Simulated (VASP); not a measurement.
# YBRh3 (Pm-3m) in VASP: a series of runs

YBRh3 is run at these levels: PBEsol; tasks: single point.

Program: VASP 6.6.1. These are calculated values, not measurements. Logs are shortened: lines on timing, memory, paths and dates and some standing lists are left out, and cuts for length are marked.

**1. The cell of the first run**

Symmetry: Pm-3m, No. 221, cubic system. The conventional cell has a = 4.050 Å, b = 4.050 Å, c = 4.050 Å, α = 90.00°, β = 90.00°, γ = 90.00°. Y (site symmetry m-3m) has 12 Rh at 2.86 Å and 8 B at 3.51 Å within 3.8 Å. B (site symmetry m-3m) has 6 Rh at 2.02 Å within 2.7 Å. Rh (site symmetry 4/mmm) has 2 B at 2.02 Å within 2.7 Å.

**2. Single point, PBEsol**

Contents of INCAR:

```
PREC = Accurate ; ENCUT = 520
EDIFF = 1E-6 ; ISMEAR = 1
SIGMA = 0.1 ; LREAL = F
LASPH = T ; NELM = 60
ALGO = Normal ; ISIF = 2
LWAVE = F ; LCHARG = F
GGA = PS ; NBANDS = 38
```

Contents of KPOINTS:

```
Automatic mesh
0
Gamma
  6 6 6
```

Contents of POSCAR:

```
YBRh3
1.0
    4.0499571313      0.0000000000      0.0000000000
    0.0000000000      4.0499571313      0.0000000000
    0.0000000000      0.0000000000      4.0499571313
Y B Rh
1 1 3
Direct
    0.0000000000      0.0000000000      0.0000000000
    0.5000000000      0.5000000000      0.5000000000
    0.0000000000      0.5000000000      0.5000000000
    0.5000000000      0.0000000000      0.5000000000
    0.5000000000      0.5000000000      0.0000000000
```

Potentials or basis: VASP PAW PBE potentials, release 64 (Y_sv, B, Rh_pv).

Started as:

```console
cat potpaw_PBE.64/Y_sv/POTCAR potpaw_PBE.64/B/POTCAR potpaw_PBE.64/Rh_pv/POTCAR > POTCAR
mpirun -np 1 vasp_std > vasp.out
```

OUTCAR:

```text
PREC = Accurate
   ENCUT = 520
   EDIFF = 1E-6
   ISMEAR = 1
   LREAL = F
   LASPH = T
   NELM = 60
   ISIF = 2
   GGA = PS

 ion  position               nearest neighbor table
   1  0.000  0.000  0.000-   3 2.86   4 2.86   5 2.86   3 2.86   4 2.86   3 2.86   5 2.86   3 2.86
                             4 2.86   5 2.86   4 2.86   5 2.86
   2  0.500  0.500  0.500-   3 2.02   4 2.02   5 2.02   5 2.02   4 2.02   3 2.02
   3  0.000  0.500  0.500-   2 2.02   2 2.02   4 2.86   5 2.86   1 2.86   5 2.86   1 2.86   4 2.86
                             1 2.86   1 2.86   4 2.86   5 2.86   5 2.86   4 2.86
   4  0.500  0.000  0.500-   2 2.02   2 2.02   3 2.86   5 2.86   1 2.86   5 2.86   1 2.86   3 2.86
                             5 2.86   5 2.86   1 2.86   3 2.86   1 2.86   3 2.86
   5  0.500  0.500  0.000-   2 2.02   2 2.02   3 2.86   4 2.86   1 2.86   3 2.86   4 2.86   1 2.86
                             4 2.86   4 2.86   1 2.86   3 2.86   3 2.86   1 2.86

  LATTYP: Found a simple cubic cell.
 ALAT       =     4.0499571313

  Lattice vectors:

 A1 = (   4.0499571313,   0.0000000000,   0.0000000000)
 A2 = (   0.0000000000,   4.0499571313,   0.0000000000)
 A3 = (   0.0000000000,   0.0000000000,   4.0499571313)

Analysis of symmetry for initial positions (statically):
=====================================================================
 Subroutine PRICEL returns:
 Original cell was already a primitive cell.

 Routine SETGRP: Setting up the symmetry group for a
 simple cubic supercell.

 Subroutine GETGRP returns: Found 48 space group operations
 (whereof 48 operations were pure point group operations)
 out of a pool of 48 trial point group operations.

The static configuration has the point symmetry O_h .

Analysis of symmetry for dynamics (positions and initial velocities):
=====================================================================
 Subroutine PRICEL returns:
 Original cell was already a primitive cell.

 Routine SETGRP: Setting up the symmetry group for a
 simple cubic supercell.

 Subroutine GETGRP returns: Found 48 space group operations
 (whereof 48 operations were pure point group operations)
 out of a pool of 48 trial point group operations.

The dynamic configuration has the point symmetry O_h .

 Subroutine INISYM returns: Found 48 space group operations
 (whereof 48 operations are pure point group operations),
 and found     1 'primitive' translations

----------------------------------------------------------------------------------------

                                     Primitive cell

  volume of cell :      66.4280

  direct lattice vectors                    reciprocal lattice vectors
     4.049957131  0.000000000  0.000000000     0.246916194  0.000000000  0.000000000
     0.000000000  4.049957131  0.000000000     0.000000000  0.246916194  0.000000000
     0.000000000  0.000000000  4.049957131     0.000000000  0.000000000  0.246916194

  length of vectors
     4.049957131  4.049957131  4.049957131     0.246916194  0.246916194  0.246916194

  position of ions in fractional coordinates (direct lattice)
     0.000000000  0.000000000  0.000000000
     0.500000000  0.500000000  0.500000000
     0.000000000  0.500000000  0.500000000
     0.500000000  0.000000000  0.500000000
     0.500000000  0.500000000  0.000000000

  ion indices of the primitive-cell ions
   primitive index   ion index
                 1           1
                 2           2
                 3           3
                 4           4
                 5           5

----------------------------------------------------------------------------------------

 KPOINTS: Automatic mesh

Automatic generation of k-mesh.
 Grid dimensions read from file:
 generate k-points for:    6    6    6

 Generating k-lattice:

  Cartesian coordinates                     Fractional coordinates (reciprocal lattice)
     0.041152699  0.000000000  0.000000000     0.166666667  0.000000000  0.000000000
     0.000000000  0.041152699  0.000000000     0.000000000  0.166666667  0.000000000
     0.000000000  0.000000000  0.041152699     0.000000000  0.000000000  0.166666667

  Length of vectors
     0.041152699  0.041152699  0.041152699

  Shift w.r.t. Gamma in fractional coordinates (k-lattice)
     0.000000000  0.000000000  0.000000000

 Subroutine IBZKPT returns following result:
 ===========================================

 Found     20 irreducible k-points:

 Following reciprocal coordinates:
            Coordinates               Weight
  0.000000  0.000000  0.000000      1.000000
  0.166667  0.000000  0.000000      6.000000
  0.333333  0.000000  0.000000      6.000000
  0.500000  0.000000  0.000000      3.000000
  0.166667  0.166667  0.000000     12.000000
  0.333333  0.166667  0.000000     24.000000
[... 12 lines left out ...]
  0.500000  0.500000  0.333333      6.000000
  0.500000  0.500000  0.500000      1.000000
   k-points           NKPTS =     20   k-points in BZ     NKDIM =     20   number of bands    NBANDS=     38
   number of dos      NEDOS =    301   number of ions     NIONS =      5
   total plane-waves  NPLWV =  27000
   dimension x,y,z NGX =    30 NGY =   30 NGZ =   30
   dimension x,y,z NGXF=    60 NGYF=   60 NGZF=   60
   ions per type =               1   1   3
   NGX,Y,Z   is equivalent  to a cutoff of  12.31, 12.31, 12.31 a.u.
   NGXF,Y,Z  is equivalent  to a cutoff of  24.63, 24.63, 24.63 a.u.
 SYSTEM =  unknown system
   PREC   = accura    normal or accurate (medium, high low for compatibility)
   ISTART =      0    job   : 0-new  1-cont  2-samecut
   ICHARG =      2    charge: 1-file 2-atom 10-const
   ISPIN  =      1    spin polarized calculation?
   LNONCOLLINEAR =      F non collinear calculations
   LSORBIT =      F    spin-orbit coupling
   LASPH  =      T    aspherical Exc in radial PAW
   ENCUT  =  520.0 eV  38.22 Ry    6.18 a.u.   7.53  7.53  7.53*2*pi/ulx,y,z
   NELM   =     60;   NELMIN=  2; NELMDL= -5     # of ELM steps
   EDIFF  = 0.1E-05   stopping-criterion for ELM
   LREAL  =      F    real-space projection
   EDIFFG = 0.1E-04   stopping-criterion for IOM
   NSW    =      0    number of steps for IOM
   IBRION =     -1    ionic relax: 0-MD 1-quasi-New 2-CG
   NFREE  =      0    steps in history (QN), initial steepest desc. (CG)
   ISIF   =      2    stress and relaxation
   ISYM   =      2    0-nonsym 1-usesym 2-fastsym
   POTIM  = 0.5000    time-step for ionic-motion
   TEBEG  =    0.0;   TEEND  =   0.0 temperature during run
   PSTRESS=    0.0 pullay stress
   NELECT =      59.0000    total number of electrons
   NUPDOWN=      -1.0000    fix difference up-down
   EMIN   =  10.00;   EMAX   =-10.00  energy-range for DOS
   EFERMI =   0.00;   METHOD = LEGACY
   ISMEAR =     1;   SIGMA  =   0.10  broadening in eV -4-tet -1-fermi 0-gaus
   EFERMI_NEDOS =   21; number of points for ismear=-14 and -15
   IALGO  =     38    algorithm
   IMIX   =      4    mixing-type and parameters
     AMIX     =   0.40;   BMIX     =  1.00
     AMIX_MAG =   1.60;   BMIX_MAG =  1.00
  volume/ion in A,a.u.               =      13.29        89.66
  Fermi-wavevector in a.u.,A,eV,Ry     =   1.573651  2.973769 33.693159  2.476377
  Thomas-Fermi vector in A             =   2.674903
   LORBIT       =      0    0 simple, 1 ext, 2 COOP (PROOUT), +10 PAW based schemes
   GGA     = PS    functional components
   LHFCALC =     F    Hartree Fock is set to
   AEXX    =    0.0000 exact exchange contribution
   IVDW    =     0    specifies the selected vdW correction
   LEPSILON=     F    determine dielectric tensor
   LRPA    =     F    only Hartree local field effects (RPA)
 non-spin polarized calculation
 Methfessel and Paxton  Order N= 1 SIGMA  =   0.10
  energy-cutoff  :      520.00
  volume of cell :       66.43
 maximum number of plane-waves:      1811
   NGX = 15   NGY = 15   NGZ = 15

 number of electron      59.0000034 magnetization

 Free energy of the ion-electron system (eV)
  ---------------------------------------------------
  ext. energy  EPLUGINS =         0.00000000
  ---------------------------------------------------
  free energy    TOTEN  =       -41.90797511 eV

  energy without entropy =      -41.90985124  energy(sigma->0) =      -41.90860049

 E-fermi :   9.4379     XC(G=0): -13.3508

 val. band max:        9.3836151966   @ k =   0.5000   0.5000   0.3333
 cond. band min:       9.4485832231   @ k =   0.5000   0.3333   0.3333
 fundamental gap:      0.0649680265
 Fermi energy:         9.4378576223

 k-point     1 :       0.0000    0.0000    0.0000
  band No.  band energies     occupation
      1     -37.1436      2.00000
      2     -37.1436      2.00000
      3     -37.1436      2.00000
      4     -36.5786      2.00000
      5     -36.5786      2.00000
      6     -36.5786      2.00000
[... 30 lines left out ...]
     37      16.0601      0.00000
     38      17.6537      0.00000

 k-point     2 :       0.1667    0.0000    0.0000
  band No.  band energies     occupation
      1     -37.1390      2.00000
      2     -37.1390      2.00000
      3     -37.1344      2.00000
      4     -36.5907      2.00000
      5     -36.5815      2.00000
      6     -36.5815      2.00000
[... 30 lines left out ...]
     37      15.9752      0.00000
     38      17.2424      0.00000

 k-point     3 :       0.3333    0.0000    0.0000
  band No.  band energies     occupation
      1     -37.1295      2.00000
      2     -37.1295      2.00000
      3     -37.1148      2.00000
      4     -36.6161      2.00000
      5     -36.5905      2.00000
      6     -36.5905      2.00000
[... 30 lines left out ...]
     37      15.8294      0.00000
[... 617 lines left out ...]
 k-point    19 :       0.5000    0.5000    0.3333
  band No.  band energies     occupation
      1     -37.3418      2.00000
      2     -36.9946      2.00000
      3     -36.9705      2.00000
      4     -36.7183      2.00000
      5     -36.7004      2.00000
      6     -36.7004      2.00000
[... 30 lines left out ...]
     37      16.0664      0.00000
     38      17.5520      0.00000

 k-point    20 :       0.5000    0.5000    0.5000
  band No.  band energies     occupation
      1     -37.3643      2.00000
      2     -36.9705      2.00000
      3     -36.9705      2.00000
      4     -36.7165      2.00000
      5     -36.7165      2.00000
      6     -36.7165      2.00000
[... 30 lines left out ...]
     37      15.5604      0.00000
     38      17.9894      0.00000

------------------------ aborting loop because EDIFF is reached ----------------------------------------

  FORCE on cell =-STRESS in cart. coord.  units (eV):
  Direction    XX          YY          ZZ          XY          YZ          ZX
  --------------------------------------------------------------------------------------
  -------------------------------------------------------------------------------------
  Total        7.2271060      7.2271060      7.2271060      0.0000000      0.0000000      0.0000000
  in kB      174.3105722    174.3105722    174.3105722      0.0000000      0.0000000      0.0000000
  external PRESSURE =     174.3105722 kB  Pullay stress =       0.0000000 kB

 VOLUME and BASIS-vectors are now :
 -----------------------------------------------------------------------------
  energy-cutoff  :      520.00
  volume of cell :       66.43
      direct lattice vectors                 reciprocal lattice vectors
     4.049957131  0.000000000  0.000000000     0.246916194  0.000000000  0.000000000
     0.000000000  4.049957131  0.000000000     0.000000000  0.246916194  0.000000000
     0.000000000  0.000000000  4.049957131     0.000000000  0.000000000  0.246916194

 POSITION                                       TOTAL-FORCE (eV/Angst)
 -----------------------------------------------------------------------------------
      0.00000      0.00000      0.00000         0.000000      0.000000      0.000000
      2.02498      2.02498      2.02498         0.000000      0.000000      0.000000
      0.00000      2.02498      2.02498         0.000000      0.000000      0.000000
      2.02498      0.00000      2.02498         0.000000      0.000000      0.000000
      2.02498      2.02498      0.00000         0.000000      0.000000      0.000000
 -----------------------------------------------------------------------------------
    total drift:                                0.000000      0.000000     -0.000000

  FREE ENERGIE OF THE ION-ELECTRON SYSTEM (eV)
  ---------------------------------------------------
  free  energy   TOTEN  =       -41.9079751112 eV

  energy  without entropy=      -41.9098512437  energy(sigma->0) =      -41.90860049
```

Run time: 55 s. Hardware: 1 thread of Intel Xeon Platinum 8259CL at 2.50GHz (Skylake/Cascade Lake), shared host; peak memory 0.21 GiB.

Results:

```yaml
Free_energy: -41.9080 eV
Pressure: 17.4 GPa
Band_gap_on_the_k_mesh: zero (an odd number of electrons rules out a gap without spin polarisation)
```

Caveat: the cell stands under pressure; the PAW data sets were made with another functional, which shifts forces and pressure a little.

**3. Single point, PBEsol**

This run uses another cell than the first one, of 13.67 Å³/atom.

Contents of INCAR:

```
SYSTEM = YBRh3
PREC = Accurate
ENCUT = 520
EDIFF = 1E-6
ISMEAR = 1
SIGMA = 0.1
LREAL = .False.
LASPH = .True.
NELM = 100
ALGO = Normal
ISIF = 2
LWAVE = .False.
LCHARG = .False.
GGA = PS
NBANDS = 38
```

Contents of KPOINTS:

```
regular mesh
0
Gamma
  6 6 6
  0 0 0
```

Edit POSCAR of step 2 so:

```diff
@@ -2,5 +2,5 @@
 1.0
-    4.0499571313      0.0000000000      0.0000000000
-    0.0000000000      4.0499571313      0.0000000000
-    0.0000000000      0.0000000000      4.0499571313
+    4.0887150569      0.0000000000      0.0000000000
+    0.0000000000      4.0887150569      0.0000000000
+    0.0000000000      0.0000000000      4.0887150569
 Y B Rh
```

Potentials or basis: VASP PAW PBE potentials, release 64 (Y_sv, B, Rh_pv).

Started as:

```console
cat potpaw_PBE.64/Y_sv/POTCAR potpaw_PBE.64/B/POTCAR potpaw_PBE.64/Rh_pv/POTCAR > POTCAR
mpirun -np 1 vasp_std > vasp.out
```

It took 50 s on 1 thread of Intel Xeon Platinum 8259CL at 2.50GHz (Skylake/Cascade Lake), shared host; peak memory 0.2 GiB.

It converged, with:

```yaml
Free_energy: -42.0716 eV
Pressure: 9.9 GPa
Band_gap_on_the_k_mesh: zero (an odd number of electrons rules out a gap without spin polarisation)
```

Levels at points of the mesh, in eV from the Fermi level:
```csv
k point,band 27,band 28,band 29,band 30,band 31,band 32
"(0.00, 0.00, 0.00)",-0.71,-0.71,0.35,0.37,0.37,0.37
"(0.50, 0.00, 0.00)",-1.22,-1.22,-0.78,0.37,1.99,1.99
"(0.50, 0.50, 0.00)",-1.51,-1.22,-0.92,-0.63,1.77,1.77
"(0.50, 0.50, 0.50)",0.18,0.18,0.18,1.68,1.68,1.68
```

Caveat: the cell stands under pressure; the PAW data sets were made with another functional, which shifts forces and pressure a little.

**4. Single point, PBEsol**

This run uses another cell than the first one, of 14.06 Å³/atom.

Contents of INCAR:

```
ALGO = Normal
EDIFF = 1E-6
ENCUT = 520
GGA = PS
ISIF = 2
ISMEAR = 1
LASPH = T
LCHARG = F
LREAL = F
LWAVE = F
NBANDS = 38
NELM = 60
PREC = Accurate
SIGMA = 0.1
```

Contents of KPOINTS:

```
k-points
0
Gamma
  6 6 6
```

Edit POSCAR of step 3 so:

```diff
@@ -2,5 +2,5 @@
 1.0
-    4.0887150569      0.0000000000      0.0000000000
-    0.0000000000      4.0887150569      0.0000000000
-    0.0000000000      0.0000000000      4.0887150569
+    4.1267517998      0.0000000000      0.0000000000
+    0.0000000000      4.1267517998      0.0000000000
+    0.0000000000      0.0000000000      4.1267517998
 Y B Rh
```

Started as:

```console
cat potpaw_PBE.64/Y_sv/POTCAR potpaw_PBE.64/B/POTCAR potpaw_PBE.64/Rh_pv/POTCAR > POTCAR
mpirun -np 1 vasp_std > vasp.out
```

It took 47 s on 1 thread of Intel Xeon Platinum 8259CL at 2.50GHz (Skylake/Cascade Lake), shared host; peak memory 0.21 GiB.

It converged, with:

```
Free energy            : -42.1517 eV
Pressure               : 3.4 GPa
Band gap on the k mesh : zero (an odd number of electrons rules out a gap without spin polarisation)
```

Levels at points of the mesh, in eV from the Fermi level:
```tsv
k point	band 27	band 28	band 29	band 30	band 31	band 32
(0.00, 0.00, 0.00)	-0.68	-0.68	0.34	0.35	0.35	0.35
(0.50, 0.00, 0.00)	-1.17	-1.17	-0.74	0.35	1.96	1.96
(0.50, 0.50, 0.00)	-1.44	-1.17	-0.87	-0.57	1.70	1.70
(0.50, 0.50, 0.50)	0.17	0.17	0.17	1.63	1.63	1.63
```

Caveat: the cell stands under pressure; the PAW data sets were made with another functional, which shifts forces and pressure a little.

**5. Single point, PBEsol**

This run uses another cell than the first one, of 14.44 Å³/atom.

Contents of INCAR:

```
PREC = Accurate ; ENCUT = 520
EDIFF = 1E-6 ; ISMEAR = 1
SIGMA = 0.1 ; LREAL = F
LASPH = T ; NELM = 60
ALGO = Normal ; ISIF = 2
LWAVE = F ; LCHARG = T
GGA = PS ; LELF = T
LVHAR = T ; NBANDS = 38
```

Contents of KPOINTS:

```
Automatic mesh
0
Gamma
  6 6 6
```

Edit POSCAR of step 4 so:

```diff
@@ -2,5 +2,5 @@
 1.0
-    4.1267517998      0.0000000000      0.0000000000
-    0.0000000000      4.1267517998      0.0000000000
-    0.0000000000      0.0000000000      4.1267517998
+    4.1641000000      0.0000000000      0.0000000000
+    0.0000000000      4.1641000000      0.0000000000
+    0.0000000000      0.0000000000      4.1641000000
 Y B Rh
```

Started as:

```console
cat potpaw_PBE.64/Y_sv/POTCAR potpaw_PBE.64/B/POTCAR potpaw_PBE.64/Rh_pv/POTCAR > POTCAR
mpirun -np 1 vasp_std > vasp.out
```

It took 47 s on 1 thread of Intel Xeon Platinum 8259CL at 2.50GHz (Skylake/Cascade Lake), shared host; peak memory 0.21 GiB.

It converged, with:

```yaml
Free_energy: -42.1600 eV
Pressure: -2.1 GPa
Band_gap_on_the_k_mesh: zero (an odd number of electrons rules out a gap without spin polarisation)
```

Levels at points of the mesh, in eV from the Fermi level:
| k point | band 26 | band 27 | band 28 | band 29 | band 30 | band 31 | band 32 | band 33 |
| --- | --- | --- | --- | --- | --- | --- | --- | --- |
| (0.00, 0.00, 0.00) | -0.64 | -0.64 | -0.64 | 0.32 | 0.33 | 0.33 | 0.33 | 3.84 |
| (0.50, 0.00, 0.00) | -1.33 | -1.13 | -1.13 | -0.71 | 0.33 | 1.92 | 1.92 | 3.33 |
| (0.50, 0.50, 0.00) | -2.20 | -1.37 | -1.12 | -0.83 | -0.52 | 1.62 | 1.62 | 3.23 |
| (0.50, 0.50, 0.50) | -1.22 | 0.16 | 0.16 | 0.16 | 1.59 | 1.59 | 1.59 | 2.29 |

Caveat: the PAW data sets were made with another functional, which shifts forces and pressure a little.

**6. Summary**

```tsv
cell	gap on the mesh (eV)	pressure (GPa)
a = 4.050 Å, 5 atoms	none	17.4
a = 4.089 Å, 5 atoms	none	9.9
a = 4.127 Å, 5 atoms	none	3.4
a = 4.164 Å, 5 atoms	none	-2.1
```

Alike in all rows: task single point; level PBEsol; potentials or basis VASP PAW PBE potentials, release 64 (Y_sv, B, Rh_pv); no spin polarisation; k mesh 6 × 6 × 6; cutoff (eV) 520; smearing methfessel-paxton 0.1 eV.

Caveats: the PAW data sets were made with another functional, which shifts forces and pressure a little; the cell stands under pressure (at least some runs).

Absolute energies hang on the potentials; compare differences alone.

The gap in the log of VASP goes by the Fermi energy; the results here count the filled bands.